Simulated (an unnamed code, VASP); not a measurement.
# NaH: VASP beside the unnamed code, part 2 of 2

Wanted: the spread between two codes on one cell, functional and k mesh. The cell is taken from a series of VASP runs on this material, whose earlier steps may have relaxed, scaled or displaced it; both programs get it as it stands.

VASP 6.6.1 and the unnamed code.

So far: Set-up; VASP: zone-centre phonons, PBEsol.

## 3. The unnamed code: zone-centre phonons, PBEsol

Level of this step: the unnamed code beside VASP: Kohn-Sham DFT, plane waves, PBEsol (unnamed code).

The unnamed code runs on its default PAW (the set named soft_2) files.

The same cell, functional and mesh now go to the unnamed code, which takes its cutoff from its data sets.

input.yaml reads:

```yaml
crystal:
  lattice:
    - [0.0, 2.44, 2.44]
    - [2.44, 0.0, 2.44]
    - [2.44, 2.44, 0.0]
  atoms:
    - { symbol: Na, position: [0.0, 0.0, 0.0] }
    - { symbol: H, position: [0.5, 0.5, 0.5] }
hamiltonian:
  xc: pbesol
  pseudopotentials: { kind: paw }
kpoints:
  mp_grid: { grid: [14, 14, 14] }
scf:
  occupations: { method: fixed }
phonons:
  method: dfpt
  qpoints: [[0, 0, 0]]
  dielectric: true
  rigid_motions: translations
```

Launch:

```bash
$ dft run input.yaml --threads 4 --pin off --max-ram 9216MiB --backend cpu --events-out ev --progress --plain --runs-dir out
```

Numbers of over 12 decimals in the logs are rounded to 6 here.

Output:

```text
Engine: dft, aarch64-unknown-linux-gnu
Pseudopotentials: kind: paw
Pseudopotential: Na, paw, valence charge 9, recommended cutoff 420 eV (normal), Na.paw
Pseudopotential: H, paw, valence charge 1, recommended cutoff 420 eV (normal), H.paw
Functional definition: PBEsol
  exchange = pbesol_x
  correlation = pbesol_c
Crystal: 2 atoms, lattice volume = 29.054 Å³
Basis set: ecut = 420 eV, 537 PW (Γ), exchange–correlation on 48×48×48 points (8 copies of the dense FFT grid, shifted against one another)
Bands: 9, of which v1, the nominal top of the filled ones, is band 5 counted from 1 (4 counted from 0)
Symmetry: 48 space group operations
k-points: 244 of 2744 (irreducible under 8 space group operations, time reversal used)
Non-local potential: Na, projectors of the file, l = 0: 3, l = 1: 2, l = 2: 1
Non-local potential: H, projectors of the file, l = 0: 2, l = 1: 1
PAW form: soft (Blöchl's): semilocal exchange-correlation on the pseudo side does not see the compensation charge
PAW frozen core: Na, regenerated for the run's functional, and the local potential with it (the file was generated under x = pbe(κ = 0.804, μ = 0.219515), c = pbe(β = 0.066725))
PAW one-centre angular grid: Na, 110 points (default); XC on 64 Gauss nodes
PAW one-centre angular grid: H, 110 points (default); XC on 64 Gauss nodes
Initial density: superposition of atomic densities (neutral atoms: chi_scale 0, normalization atom), corrected by the library's trained network
Initial wavefunctions: pseudopotential atomic-orbital guess
Functional: x = pbesol(κ = 0.804, μ = 0.123457), c = pbesol(β = 0.046)
SCF iter   1: F=—  HF=-1491.908774 eV  |F-HF|=—  |Δ(HF+E_count)|=         —  Δρ=6.36e-3  dr2=1.02e-2  ethr=1.77e-3  ⟨swp⟩=4.3  Hψ=12173  notcnv=0  defer=454
preconditioner: auto → none  [insulator: Δε(μ)=3.431 eV  Ē_g=10.742 eV  n_scr=8 (ndim 8)  ℏωp=9.7 eV  f_vac=0.000  ε∞_Penn≈1.8]
SCF iter   2: F=—  HF=-1491.904876 eV  |F-HF|=—  |Δ(HF+E_count)|=   3.90e-3  Δρ=1.80e-3  dr2=8.46e-4  ethr=1.02e-4  ⟨swp⟩=1.7  Hψ=4378  notcnv=0  defer=408
SCF iter   3: F=—  HF=-1491.904606 eV  |F-HF|=—  |Δ(HF+E_count)|=   2.70e-4  Δρ=7.95e-5  dr2=1.11e-6  ethr=8.46e-6  ⟨swp⟩=2.1  Hψ=2912  notcnv=0  defer=484
SCF iter   4: F=—  HF=-1491.904607 eV  |F-HF|=—  |Δ(HF+E_count)|=   5.23e-7  Δρ=2.07e-5  dr2=7.66e-8  ethr=1.11e-8  ⟨swp⟩=2.4  Hψ=2803  notcnv=0  defer=228
SCF iter   5: F=—  HF=-1491.904607 eV  |F-HF|=—  |Δ(HF+E_count)|=   2.25e-7  Δρ=3.99e-6  dr2=3.47e-9  ethr=7.66e-10  ⟨swp⟩=3.0  Hψ=3416  notcnv=0  defer=229
SCF iter   6: F=-1491.904607 eV  HF=-1491.904607 eV  |F-HF|=1.82e-11  |Δ(HF+E_count)|=  2.32e-10  Δρ=4.07e-7  dr2=1.26e-11  ethr=1.00e-12  ⟨swp⟩=5.9  Hψ=13411  notcnv=0
SCF 1 converged in 6 iterations: F = -1491.904607 eV  dr2 = 1.26e-11
  greatest PAW one-centre occupation: 0.999 electrons in one spin orbital (limit 2), on the Na atom at site 0 (counted from 0), in its partial waves of l = 0
NSCF: frozen V_eff on 2 k-points
DFPT response loops at Γ: preconditioner auto → none (the input reference at scf.mixing.eps_inf says where Resta's filter doesn't serve); β = 0.50; Broyden in place of MSR1
SCF converged after 6 iterations
Free energy (F): -1491.904607 eV
Harris-Foulkes:  -1491.904607 eV  (|F-HF|=1.82e-11)
Internal energy: -1491.904607 eV  (E = F + TS)
E sigma→0 (E₀):  -1491.904607 eV
Fermi energy:    0.688696 eV
--- Per-component energies (eV) ---
  E_band       = -227.850422
  E_kinetic    = 133.529140
  E_local      = -1338.196100  (includes V_loc(G=0)·N_el)
  E_nonlocal   = 117.198050
  E_hartree    = 479.959323
  E_xc         = -47.033674
  E_vxc        = -60.903940  (∫ρ·V_xc dr)
  E_paw        = -253.795649  (= ΣΔE_a)
  E_vpaw       = -39.395088  (= ΣTr[D̂ρ^β])
  E_aug_tail   = -0.001164  (compensation charges beyond the density's cutoff)
  E_ewald      = -583.619228
  E_core_change = 0.054694  (= ΣΔE_core)
  E_smearing   = -0.000000  (= −TS)
  E_closure    = 0.000000  (closes the sum)
  Σ components = -1491.904607   (vs F -1491.904607, Δ=0.00e0)
--- Band table (eV; the first three rows and the last of 244) ---
  k-point 0: bands = ["-49.3119", "-21.3595", "-21.3595", "-21.3595", "-2.9311", "10.8628", "15.8587", "15.8587", "15.8587"]
  k-point 1: bands = ["-49.3116", "-21.3639", "-21.3600", "-21.3600", "-2.8443", "10.5800", "14.3886", "15.4838", "15.4838"]
  k-point 2: bands = ["-49.3107", "-21.3761", "-21.3615", "-21.3615", "-2.5878", "9.7180", "12.9916", "14.9553", "14.9553"]
  k-point 243: bands = ["-49.3039", "-21.4186", "-21.4078", "-21.3909", "0.6887", "6.0617", "6.8533", "8.8261", "16.3080"]
--- Phonons (Γ-DFPT): 2 representative perturbations + reference, on 244 of 2744 k-points (Σ response iterations 6) ---
  k mesh reduced under 8 symmetry operations, with k and −k counted as one. Each operation leaves every solved perturbation unchanged. A smaller set is not considered because the run solves the response to a homogeneous field
  ASR residual: 2.493e-4 → 0.000e0 eV/Å²; symmetrization residual: 1.725e-7 eV/Å²
  ASR residual per site (eV/Å²): 1.51e-4 2.49e-4
  Γ frequencies (cm⁻¹): 0.00 0.00 0.00 465.47 465.47 465.47
  ε∞ (high-frequency dielectric tensor):
        3.242691    -0.000000     0.000000
        0.000000     3.242691     0.000000
        0.000000     0.000000     3.242691
  ε⁰ (static dielectric tensor: ions relaxed, cell fixed):
       10.945092     0.000000    -0.000000
        0.000000    10.945092     0.000000
       -0.000000     0.000000    10.945092
  ε⁰ − ε∞ (ionic part):
        7.702401     0.000000    -0.000000
        0.000000     7.702401     0.000000
       -0.000000     0.000000     7.702401
  softest optical mode at Γ: 465.47 cm⁻¹; the repairs (sum rule, projections) moved no ω² at Γ by more than (8.22 cm⁻¹)²
  Born effective charges Z* (e; rows j = field, columns β = displacement):
    site 0:
         0.97546   -0.00000   -0.00000
         0.00000    0.97546    0.00000
         0.00000   -0.00000    0.97546
    site 1:
        -0.97546    0.00000    0.00000
        -0.00000   -0.97546   -0.00000
         0.00000    0.00000   -0.97546
  Z* charge neutrality: 1.592e-5 e pre-enforcement
  k-mesh period / interband length: 48.3 Å / 1.47 Å = 32.87 at k = (0.0000, 0.0000, -0.5000), direct gap 4.405 eV — 14 or more, which is no proof of convergence
  optical modes at Γ without the LO–TO term, one row a degenerate level:
      ω (cm⁻¹)  modes    IR ((D/Å)²/amu)
        465.47      3            68.1992
  optical modes at Γ + LO–TO along q̂ = [1.0000, 0.0000, 0.0000]:
      ω (cm⁻¹)  modes    IR ((D/Å)²/amu)
        465.47      2            45.4662
        855.17      1            22.7331
  optical modes at Γ + LO–TO along q̂ = [0.0000, 1.0000, 0.0000]:
      ω (cm⁻¹)  modes    IR ((D/Å)²/amu)
        465.47      2            45.4662
        855.17      1            22.7331
  optical modes at Γ + LO–TO along q̂ = [0.0000, 0.0000, 1.0000]:
      ω (cm⁻¹)  modes    IR ((D/Å)²/amu)
        465.47      2            45.4662
        855.17      1            22.7331
--- Phonons (arbitrary-q DFPT): 1 explicit q-point ---
  q = [0, 0, 0] (of the zone-centre solve; hermiticity 4.48e-7, symmetrization 3.87e-13): -0.00 0.00 0.00 465.47 465.47 465.47
  sum rule: each row above includes the acoustic sum rule's correction from the zone centre's row sums; it moved no ω² by more than (8.20 cm⁻¹)²
```

Run time: 6.1 s. Hardware: 4 threads of Arm Neoverse V2, shared host; peak memory 0.43 GiB; 20 s of CPU time.

The column dr2 measures how far the density is from self-consistency, as an energy; F and HF (Harris–Foulkes) agree once it is small.

## 4. Comparison

Known differences besides the potentials themselves: the data sets hold 10 valence electrons in the unnamed code (default PAW (the set named soft_2) files) and 8 in VASP; the cutoff is 420 eV in the unnamed code and 400 eV in VASP; the unnamed code makes its cores anew for this functional, VASP keeps those of its PBE data sets; VASP leaves aspherical gradient terms in its spheres out (LASPH is not set), the unnamed code keeps them. Total energies have different zeros and are not compared.

Compared:

```
                                     quantity  unnamed  VASP  difference
                                        ε∞ xx    3.24   3.24     +0.11 %
                                        ε∞ yy    3.24   3.24     +0.11 %
                                        ε∞ zz    3.24   3.24     +0.11 %
Born charge of Na1 (mean of the diagonal) (e)    0.98   0.97        0.00
 Born charge of H2 (mean of the diagonal) (e)   -0.98  -0.97        0.00
                   optical mode 1 to 3 (cm⁻¹)   465.5  469.6     -0.88 %
```

Modes are paired by rising frequency and degeneracy, not by their patterns, so a pair may still set unlike modes beside each other.

## 5. Results

| Item | Value |
| --- | --- |
| r.m.s. difference of the optical zone-centre modes, each program's sorted by frequency (zone-centre phonons, PBEsol) | 4.2 cm⁻¹ |
| difference in optical mode 1 to 3 (zone-centre phonons, PBEsol) | -0.9 % |

In words: The r.m.s. difference of the optical zone-centre modes, each program's sorted by frequency is 4.2 cm⁻¹ (zone-centre phonons, PBEsol). Among the rows given in per cent, the largest difference of the zone-centre phonons, PBEsol pair is in optical mode 1 to 3, -0.9 %. How closely two codes agree says nothing of how well the functional describes the real material.

[Lines on the potential files, build, host, timing and source positions are cut from VASP's logs without a mark.]

[Logs are printed without paths, hosts, clocks, repeated set-up lines and the standing remarks that a program may print on its own settings, such as how far it seeks lower states.]

[Hosts, paths, dates, database ids (printed as entryN), source tags and the programs' standing remarks are cut or masked in the printed files.]
